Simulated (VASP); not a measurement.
Write the native input for VASP 6.6.1 that does the following.

```
Task                   : single point
Functional             : PBEsol
Potentials or basis    : VASP PAW PBE potentials, release 64 (Cd, S, Mg)
Cutoff                 : 520 eV
k mesh                 : 7 × 7 × 5
Occupations            : fermi-dirac, width 0.05 eV
Spin                   : no spin polarisation
Ladder                 : free
Further INCAR settings : ALGO = Normal; EDIFF = 1e-07; NBANDS = 21
```

The structure of MgCdS2 lies in POSCAR:

```
MgCdS2
1.0
    3.8076760000      0.0000000000      0.0000000000
    0.0000000000      3.8076760000      0.0000000000
    0.0000000000      0.0000000000      5.3857040000
Cd S Mg
1 2 1
Direct
    0.0000000000      0.0000000000      0.0000000000
    0.5000000000      0.5000000000      0.0000000000
    0.0000000000      0.0000000000      0.5000000000
    0.5000000000      0.5000000000      0.5000000000
```

The cell comes from a database or a generator and needn't be the stable form of this composition.

The input as run:

INCAR

```
SYSTEM = MgCdS2
ALGO = Normal
EDIFF = 1E-7
ENCUT = 520
GGA = PS
ISIF = 2
ISMEAR = -1
LASPH = .True.
LCHARG = .False.
LREAL = .False.
LWAVE = .False.
NBANDS = 21
NELM = 60
PREC = Accurate
SIGMA = 0.05
```

KPOINTS

```
k-points
0
Gamma
  7 7 5
  0 0 0
```

Potentials or basis: VASP PAW PBE potentials, release 64 (Cd, S, Mg).

The run is started by

```sh
$ cat potpaw_PBE.64/Cd/POTCAR potpaw_PBE.64/S/POTCAR potpaw_PBE.64/Mg/POTCAR > POTCAR
$ mpirun -np 1 vasp_std > vasp.out
```

Results of the run:

```
Pressure               : -3.0 GPa
Band gap on the k mesh : 0.67 eV, indirect (least direct gap 1.25 eV)
```

Caveat: the PAW data sets were made with another functional, which shifts forces and pressure a little; an odd mesh through Γ misses points on the zone boundary, where band edges often lie.

It took 31 s on 1 thread of Intel(R) Xeon(R) Platinum 8488C (Sapphire Rapids) (shared host), peak memory 0.21 GiB.
